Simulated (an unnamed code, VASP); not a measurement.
# Y3Si6Ru4 in two plane-wave programs, part 2 of 2

Wanted: the spread between two codes on one cell, functional and k mesh.  The structure shown is the end of the VASP relaxation below.

VASP 6.6.1 and the unnamed code.

So far: Starting point; VASP: relaxation, PBE.

### 3. The unnamed code: single point, PBE

Level of this step: the unnamed code beside VASP: Kohn-Sham DFT, plane waves, PBE (unnamed code).

The unnamed code runs on its default PAW (the set named soft_2) files.

The same cell, functional, mesh and smearing now go to the unnamed code, which takes its cutoff from its data sets.

input.yaml

```yaml
crystal:
  lattice:
    - [4.1557, 0.0, 0.0]
    - [0.0, 4.1557, 0.0]
    - [0.0, 0.0, 26.921375]
  atoms:
    - { symbol: Si, position: [0.0, 0.0, 0.27858904], spin: 0.6 }
    - { symbol: Si, position: [0.0, 0.0, 0.36715342], spin: 0.6 }
    - { symbol: Si, position: [0.5, 0.5, 0.45571781], spin: 0.6 }
    - { symbol: Si, position: [0.5, 0.5, 0.54771429], spin: 0.6 }
    - { symbol: Si, position: [0.0, 0.0, 0.63211249], spin: 0.6 }
    - { symbol: Si, position: [0.0, 0.0, 0.71913833], spin: 0.6 }
    - { symbol: "Y", position: [0.5, 0.5, 0.32287123], spin: 0.6 }
    - { symbol: "Y", position: [0.0, 0.0, 0.5008183], spin: 0.6 }
    - { symbol: "Y", position: [0.5, 0.5, 0.68386643], spin: 0.6 }
    - { symbol: Ru, position: [0.0, 0.5, 0.41143562], spin: 0.6 }
    - { symbol: Ru, position: [0.5, 0.0, 0.41143562], spin: 0.6 }
    - { symbol: Ru, position: [0.5, 0.0, 0.58958547], spin: 0.6 }
    - { symbol: Ru, position: [0.0, 0.5, 0.58958547], spin: 0.6 }
hamiltonian:
  xc: pbe
  pseudopotentials: { kind: paw }
magnetization:
  spin_polarized: true
kpoints:
  mp_grid: { grid: [5, 5, 1] }
scf:
  occupations: { method: gaussian, width: 0.1 }
  n_extra_bands: 12
efield:
  axis: 3
  dipole_correction: true
  ramp_width: 0.04
output:
  forces: true
  eigenvalues: true
```

Launch:

```bash
dft run input.yaml --threads 4 --pin off --max-ram 9216MiB --backend cpu --events-out ev --progress --plain --runs-dir out
```

Numbers of over 12 decimals in the logs are rounded to 6 here.

The program printed:

```text
Warning: the band count 73 (scf.n_extra_bands) hosts the net moment |M| = 7.8000 μB (N_el = 121) but caps the reachable moment at 2·n_bands − N_el = 25.0000 μB, below the 78 bands that the automatic rule leaves for it — a moment growing past the seed, or the majority channel's smearing tail, pins there with fewer empty majority states than that count leaves; raise or omit scf.n_extra_bands unless the cap is intended
scf.n_extra_bands = 12 over 61 filled bands (N_el = 121.0): the run solves 73 bands
Engine: dft, aarch64-unknown-linux-gnu
Pseudopotentials: kind: paw
Pseudopotential: Si, paw, valence charge 4, recommended cutoff 420 eV (normal), Si.paw
Pseudopotential: Y, paw, valence charge 11, recommended cutoff 420 eV (normal), Y.paw
Pseudopotential: Ru, paw, valence charge 16, recommended cutoff 420 eV (normal), Ru.paw
Functional definition: PBE
  parameter kappa = 0.804
  parameter beta = 0.066725
  exchange = pbe_x(kappa = kappa, mu = beta*pi^2/3)
  correlation = pbe_c(beta = beta)
Crystal: 13 atoms, lattice volume = 464.928 Å³
Basis set: ecut = 420 eV, 9049 PW (Γ), exchange–correlation on 60×60×360 points (8 copies of the dense FFT grid, shifted against one another)
Bands: 73, of which v1, the nominal top of the filled ones, is band 61 counted from 1 (60 counted from 0)
Symmetry: 8 space group operations
k-points: 6 of 25
Non-local potential: Si, projectors of the file, l = 0: 2, l = 1: 2, l = 2: 2
Non-local potential: Y, projectors of the file, l = 0: 3, l = 1: 2, l = 2: 2, l = 3: 1
Non-local potential: Ru, projectors of the file, l = 0: 3, l = 1: 2, l = 2: 2, l = 3: 1
PAW form: soft (Blöchl's): semilocal exchange-correlation on the pseudo side does not see the compensation charge
PAW one-centre angular grid: Si, 110 points (default); XC on 64 Gauss nodes
PAW one-centre angular grid: Y, 590 points (default); XC on 64 Gauss nodes
PAW one-centre angular grid: Ru, 590 points (default); XC on 64 Gauss nodes
Initial density: superposition of atomic densities (neutral atoms: chi_scale 0, normalization atom)
Starting moments: Σ|m| = 7.8 μB on 13 of 13 sites
Initial wavefunctions: pseudopotential atomic-orbital guess
Functional: x = pbe(κ = 0.804, μ = 0.219515), c = pbe(β = 0.066725)
SCF iter   1: F=—  HF=-38877.093653 eV  |F-HF|=—  |Δ(HF+E_count)|=         —  Δρ=3.00e-2 (↑3.00e-2 ↓2.04e-2)  dr2=2.49e1  dr2_m=8.65e-1  M=0.666 μB ∫|m|=0.714 μB  β_m=0.33  ethr=3.10e-3  p=0.000 e·Å  D=4.95e-7 V/Å  ΔV_dip=-0.00 eV  dr2_dipole=3.45e-2  V_vac-E_F(+/−)=6.61/6.61 eV  ⟨swp⟩=8.6  Hψ=4561  notcnv=0
Mixer restart at iter 1: flushing history
efield: sawtooth ramp at fractional position 0.9789 (placed from the atoms, in the widest stretch of the axis that holds none; the zero of the levels goes with the place), width 0.0400; the density the first Hamiltonian is built on has a dipole p = 0.000 e·Å; the dipole correction subtracts the counter field D = 4.95e-7 V/Å, which shifts the + side's vacuum level by -0.00 eV against the − side's; the planar-averaged density in the ramp window peaks in size at 7.3e-7 e/Å³
preconditioner: auto → LDOS  [metal: Δε(μ)=0.024 eV  Ē_g=5.633 eV  σ=0.100 eV  W_gap=0.14  n_scr=82 (ndim 8)  ℏωp=13.9 eV  f_vac=0.436  D(μ)=6.18/eV (n_scr^D=24)]
spin=Collinear: LDOS preconditioning applied to the charge; magnetization (m = ρ↑ − ρ↓) channel mixes plain (no charge-response kernel on spin).
SCF iter   2: F=—  HF=-38878.943426 eV  |F-HF|=—  |Δ(HF+E_count)|=    1.85e0  Δρ=1.59e-2 (↑1.59e-2 ↓1.23e-2)  dr2=5.80e0  dr2_m=4.19e-1  M=0.464 μB ∫|m|=0.529 μB  β_m=0.43  ethr=3.10e-3  p=0.004 e·Å  D=1.69e-3 V/Å  ΔV_dip=-0.05 eV  dr2_dipole=4.21e-2  V_vac-E_F(+/−)=5.64/5.69 eV  ⟨swp⟩=3.1  Hψ=1577  notcnv=0  defer=68
density mixer auto → msr1: a metal under ldos (density of states about μ 1.19 of a free-electron gas's, 82 screened modes)
SCF iter   3: F=—  HF=-38882.819733 eV  |F-HF|=—  |Δ(HF+E_count)|=    3.88e0  Δρ=5.32e-3 (↑5.11e-3 ↓5.32e-3)  dr2=3.20e-1  dr2_m=5.16e-2  M=0.317 μB ∫|m|=0.343 μB  β_m=0.57  ethr=3.10e-3  p=0.013 e·Å  D=5.23e-3 V/Å  ΔV_dip=-0.14 eV  dr2_dipole=4.09e-2  V_vac-E_F(+/−)=4.69/4.83 eV  ⟨swp⟩=2.8  Hψ=1365  notcnv=0  defer=68
SCF iter   4: F=—  HF=-38883.372646 eV  |F-HF|=—  |Δ(HF+E_count)|=   5.53e-1  Δρ=1.71e-3 (↑1.71e-3 ↓1.43e-3)  dr2=3.08e-2  dr2_m=3.72e-3  M=0.155 μB ∫|m|=0.172 μB  β_m=0.69  ethr=2.64e-4  p=0.023 e·Å  D=8.79e-3 V/Å  ΔV_dip=-0.24 eV  dr2_dipole=6.71e-5  V_vac-E_F(+/−)=4.61/4.85 eV  ⟨swp⟩=2.3  Hψ=1407  notcnv=0  defer=66
SCF iter   5: F=—  HF=-38883.399519 eV  |F-HF|=—  |Δ(HF+E_count)|=   2.69e-2  Δρ=5.73e-4 (↑5.73e-4 ↓5.55e-4)  dr2=4.30e-3  dr2_m=3.72e-4  M=0.074 μB ∫|m|=0.086 μB  β_m=0.76  ethr=2.55e-5  p=0.022 e·Å  D=8.70e-3 V/Å  ΔV_dip=-0.23 eV  dr2_dipole=2.80e-5  V_vac-E_F(+/−)=4.64/4.87 eV  ⟨swp⟩=2.0  Hψ=1265  notcnv=0  defer=66
SCF iter   6: F=—  HF=-38883.402317 eV  |F-HF|=—  |Δ(HF+E_count)|=   2.80e-3  Δρ=1.51e-4 (↑1.48e-4 ↓1.51e-4)  dr2=4.69e-4  dr2_m=4.37e-5  M=0.031 μB ∫|m|=0.038 μB  β_m=0.76  ethr=3.55e-6  p=0.022 e·Å  D=8.65e-3 V/Å  ΔV_dip=-0.23 eV  dr2_dipole=1.76e-6  V_vac-E_F(+/−)=4.66/4.89 eV  ⟨swp⟩=2.4  Hψ=1532  notcnv=0  defer=66
SCF iter   7: F=—  HF=-38883.402482 eV  |F-HF|=—  |Δ(HF+E_count)|=   1.65e-4  Δρ=6.31e-5 (↑5.88e-5 ↓6.31e-5)  dr2=3.07e-5  dr2_m=1.27e-5  M=0.017 μB ∫|m|=0.021 μB  β_m=0.79  ethr=3.88e-7  p=0.022 e·Å  D=8.66e-3 V/Å  ΔV_dip=-0.23 eV  dr2_dipole=3.97e-6  V_vac-E_F(+/−)=4.66/4.89 eV  ⟨swp⟩=2.7  Hψ=1701  notcnv=0  defer=66
SCF iter   8: F=—  HF=-38883.402512 eV  |F-HF|=—  |Δ(HF+E_count)|=   3.01e-5  Δρ=3.15e-5 (↑3.10e-5 ↓3.15e-5)  dr2=1.28e-6  dr2_m=3.94e-6  M=0.009 μB ∫|m|=0.012 μB  β_m=0.89  ethr=2.54e-8  p=0.022 e·Å  D=8.63e-3 V/Å  ΔV_dip=-0.23 eV  dr2_dipole=8.57e-8  V_vac-E_F(+/−)=4.65/4.89 eV  ⟨swp⟩=2.1  Hψ=1458  notcnv=0  defer=66
SCF iter   9: F=—  HF=-38883.402524 eV  |F-HF|=—  |Δ(HF+E_count)|=   1.17e-5  Δρ=1.21e-5 (↑1.21e-5 ↓1.21e-5)  dr2=6.56e-7  dr2_m=5.32e-7  M=0.003 μB ∫|m|=0.004 μB  β_m=0.93  ethr=1.06e-9  p=0.022 e·Å  D=8.64e-3 V/Å  ΔV_dip=-0.23 eV  dr2_dipole=4.97e-9  V_vac-E_F(+/−)=4.65/4.89 eV  ⟨swp⟩=3.8  Hψ=2000  notcnv=0  defer=66
SCF iter  10: F=—  HF=-38883.402526 eV  |F-HF|=—  |Δ(HF+E_count)|=   1.72e-6  Δρ=5.20e-6 (↑5.20e-6 ↓4.80e-6)  dr2=4.02e-7  dr2_m=6.75e-8  M=0.001 μB ∫|m|=0.001 μB  β_m=0.90  ethr=5.42e-10  p=0.022 e·Å  D=8.64e-3 V/Å  ΔV_dip=-0.23 eV  dr2_dipole=8.38e-8  V_vac-E_F(+/−)=4.65/4.89 eV  ⟨swp⟩=3.0  Hψ=1875  notcnv=0  defer=66
SCF iter  11: F=—  HF=-38883.402526 eV  |F-HF|=—  |Δ(HF+E_count)|=   1.58e-7  Δρ=2.23e-6 (↑2.11e-6 ↓2.23e-6)  dr2=3.45e-8  dr2_m=1.62e-8  M=0.000 μB ∫|m|=0.001 μB  β_m=0.92  ethr=3.32e-10  p=0.022 e·Å  D=8.64e-3 V/Å  ΔV_dip=-0.23 eV  dr2_dipole=2.93e-9  V_vac-E_F(+/−)=4.65/4.89 eV  ⟨swp⟩=2.2  Hψ=1353  notcnv=0  defer=66
SCF iter  12: F=—  HF=-38883.402526 eV  |F-HF|=—  |Δ(HF+E_count)|=   5.93e-8  Δρ=8.43e-7 (↑7.40e-7 ↓8.43e-7)  dr2=3.46e-9  dr2_m=2.19e-9  M=0.000 μB ∫|m|=0.000 μB  β_m=0.96  ethr=2.85e-11  p=0.022 e·Å  D=8.64e-3 V/Å  ΔV_dip=-0.23 eV  dr2_dipole=1.98e-11  V_vac-E_F(+/−)=4.65/4.89 eV  ⟨swp⟩=3.0  Hψ=1907  notcnv=0  defer=66
SCF iter  13: F=—  HF=-38883.402526 eV  |F-HF|=—  |Δ(HF+E_count)|=   9.28e-9  Δρ=4.15e-7 (↑4.15e-7 ↓3.37e-7)  dr2=2.12e-9  dr2_m=3.42e-10  M=-0.000 μB ∫|m|=0.000 μB  β_m=0.88  ethr=2.86e-12  p=0.022 e·Å  D=8.64e-3 V/Å  ΔV_dip=-0.23 eV  dr2_dipole=1.09e-10  V_vac-E_F(+/−)=4.65/4.89 eV  ⟨swp⟩=2.9  Hψ=1895  notcnv=0  defer=66
SCF iter  14: F=-38883.402526 eV  HF=-38883.402526 eV  |F-HF|=7.28e-11  |Δ(HF+E_count)|=   1.22e-9  Δρ=1.74e-7 (↑1.35e-7 ↓1.74e-7)  dr2=3.47e-10  dr2_m=5.21e-11  M=-0.000 μB ∫|m|=0.000 μB  ethr=1.75e-12  p=0.022 e·Å  D=8.64e-3 V/Å  ΔV_dip=-0.23 eV  dr2_dipole=2.62e-12  V_vac-E_F(+/−)=4.65/4.89 eV  ⟨swp⟩=13.2  Hψ=4019  notcnv=0
SCF 1 converged in 14 iterations: F = -38883.402526 eV  dr2 = 3.47e-10
  greatest PAW one-centre occupation: 0.998 electrons in one spin orbital (limit 2), on the Ru atom at site 12 (counted from 0), in its partial waves of l = 0
WARN: the starting moments were not kept: the SCF closed with an absolute magnetisation of 5.7e-5 μB, where they sum to 7.8 μB in size (13 sites). That is at most 0.1 of that sum. Measured as dr2_m measures the in/out step, that magnetisation stands 7.3e-11 eV from none, at or under the dr2_threshold of 1.0e-7 eV: it is no larger than a step whose dr2_m would equal this threshold. The system may hold no moment; this  [...]
SCF converged after 14 iterations
Magnetization: -0.0000 μB (60.5000 up, 60.5000 down)
Absolute magnetization: 0.0001 μB (∫|ρ↑−ρ↓|, with the PAW one-centre terms)
Spin contamination: 0.0000 ħ² per cell (⟨S²⟩ above its minimum at these occupations)
Per-site moments (μB) at R_I (Å): [(3.7137499890158726e-6, 0.983513), (5.668615859782583e-8, 0.983513), (1.8711593573457192e-8, 0.988164), (-1.2305672746555501e-7, 0.975116), (-7.599691627749084e-7, 0.966428), (-3.2380537104650685e-6, 0.966428), (1.950492692101753e-6, 1.304585), (-2.6262644215327504e-6, 1.306283), (-2.9276962257102097e-6, 1.273857), (1.839585987741637e-6, 0.988164), (1.83958598780325e-6, 0.988164), (4.5991117423718534e-7, 0.975116), (4.599111742275695e-7, 0.975116)]
Free energy (F): -38883.402526 eV
Harris-Foulkes:  -38883.402526 eV  (|F-HF|=7.28e-11)
Internal energy: -38883.362003 eV  (E = F + TS)
E sigma→0 (E₀):  -38883.382264 eV
Entropy (-TS):   -0.040523 eV (-3.117 meV/atom)
Fermi energy:    4.064305 eV
Dipole field:    D = 0.008643 V/Å  (p = 0.022206 e·Å, saw-weighted, corrected)
Work function:   Φ+ = 4.6538 eV   Φ− = 4.8865 eV
Levels:          The Fermi level and band energies are counted from a zero that moves with the ramp; work functions are not
--- Per-component energies (eV) ---
  E_band       = -1962.116278
  E_kinetic    = 3226.852455
  E_local      = -124868.910094  (includes V_loc(G=0)·N_el)
  E_nonlocal   = 1678.279806
  E_hartree    = 60453.514945
  E_xc         = -1618.847313
  E_vxc        = -1841.642397  (∫ρ·V_xc dr)
  E_paw        = -25396.815013  (= ΣΔE_a)
  E_vpaw       = -1063.662890  (= ΣTr[D̂ρ^β])
  E_aug_tail   = -0.000625  (compensation charges beyond the density's cutoff)
  E_efield     = 0.000096  (sawtooth field / dipole correction)
  E_vefield    = -0.059136  (∫n·V_field dr)
  E_ewald      = 47642.563740
  E_smearing   = -0.040523  (= −TS)
  E_closure    = -0.000000  (closes the sum)
  Σ components = -38883.402526   (vs F -38883.402526, Δ=0.00e0)
--- Forces (eV/Å), atoms counted from 1 ---
  atom   1  Si     0.00000000     0.00000000     0.38487203
  atom   2  Si     0.00000000     0.00000000     0.20279656
  atom   3  Si     0.00000000     0.00000000    -0.60803527
  atom   4  Si     0.00000000     0.00000000     0.01459210
  atom   5  Si     0.00000000     0.00000000    -0.08866867
  atom   6  Si     0.00000000     0.00000000     0.01790882
  atom   7  Y      0.00000000     0.00000000    -0.41578192
  atom   8  Y     -0.00000000     0.00000000     0.01060189
  atom   9  Y      0.00000000     0.00000000     0.00453467
  atom  10  Ru    -0.00000000     0.00000000     0.21453748
  atom  11  Ru    -0.00000000     0.00000000     0.21453748
  atom  12  Ru    -0.00000000     0.00000000     0.02405631
  atom  13  Ru     0.00000000     0.00000000     0.02405631
  max |Σ_I F_I| component: 7.79e-6 eV/Å
--- Band table (eV; the first three rows and the last of 12) ---
  k-point 0 ↑: bands = [... 57 lower, 4.3367, 4.3367, 4.6576, 4.7472, 4.7472, 4.7772, 4.7772, 5.0581, ... 8 higher]
  k-point 1 ↑: bands = [... 57 lower, 3.8040, 3.9048, 4.2713, 4.4286, 4.6120, 4.7048, 5.5374, 5.5406, ... 8 higher]
  k-point 2 ↑: bands = [... 57 lower, 3.3055, 3.5550, 3.7690, 4.0313, 4.5662, 5.0724, 5.0980, 5.7715, ... 8 higher]
  k-point 5 ↓: bands = [... 57 lower, 3.0437, 3.2648, 3.5201, 3.5855, 3.9662, 4.0556, 4.0695, 4.4596, ... 8 higher]
```

Wall time 25 s (4 threads of Arm Neoverse V2, shared host); peak memory 1.1 GiB.

The column dr2 measures how far the density is from self-consistency, as an energy; F and HF (Harris–Foulkes) agree once it is small.

### 4. Side by side

Known differences besides the PAW data sets themselves: the data sets hold 121 valence electrons in the unnamed code (default PAW (the set named soft_2) files) and 89 in VASP; the cutoff is 420 eV in the unnamed code and 300 eV in VASP (PREC = Normal, projectors in real space); VASP leaves aspherical gradient terms in its spheres out (LASPH is not set), the unnamed code keeps them. Total energies have different zeros and are not compared.

Forces on 10 of the 13 atoms, picked by the larger force of the two programs (eV/Å; atoms numbered as in POSCAR):

```tsv
atom	unnamed code x, y, z	VASP x, y, z
Si1	0.000, 0.000, 0.385	0.000, 0.000, 0.389
Si2	0.000, 0.000, 0.203	0.000, 0.000, 0.172
Si3	0.000, 0.000, -0.608	0.000, 0.000, -0.567
Si5	0.000, 0.000, -0.089	0.000, 0.000, -0.027
Si6	0.000, 0.000, 0.018	0.000, 0.000, 0.023
Y7	0.000, 0.000, -0.416	0.000, 0.000, -0.404
Ru10	0.000, 0.000, 0.215	0.000, 0.000, 0.213
Ru11	0.000, 0.000, 0.215	0.000, 0.000, 0.213
Ru12	0.000, 0.000, 0.024	0.000, 0.000, -0.014
Ru13	0.000, 0.000, 0.024	0.000, 0.000, -0.014
```

The forces differ by 16 meV/Å r.m.s., which is 11.6 % of the r.m.s. force of 0.14 eV/Å (both taken over all components, held atoms included).

### 5. What moves the difference

The difference is large enough to ask for its cause, so further runs change the set-up of one program at a time, as the table lists.

```tsv
run	r.m.s. force difference (meV/Å)
as above	16
The unnamed code's larger PAW set (cutoff 840 eV)	16
norm-conserving potentials (cutoff 1143 eV)	13
```

### 6. Summary of results

```json
{
  "r.m.s. force difference (single point, PBE)": "16 meV/Å"
}
```

**Reading.** The r.m.s. force difference is 16 meV/Å (single point, PBE), beyond the 12 meV/Å picked in this series as the mark of a large difference. For single point, PBE: no further run halves the r.m.s. force difference; only the unnamed code's side was varied, and the unnamed code's runs with other potentials lie closer to each other than to VASP, which for this quantity points to VASP's side; this was not tested here. Differences of this kind measure data sets and numerical settings, not the functional's error against experiment.

[Lines on the potential files, build, host, timing and source positions are cut from VASP's logs without a mark.]

[Logs are printed without paths, hosts, clocks, repeated set-up lines and the standing remarks that a program may print on its own settings, such as how far it seeks lower states.]

[Hosts, paths, dates, database ids (printed as entryN), source tags and the programs' standing remarks are cut or masked in the printed files.]
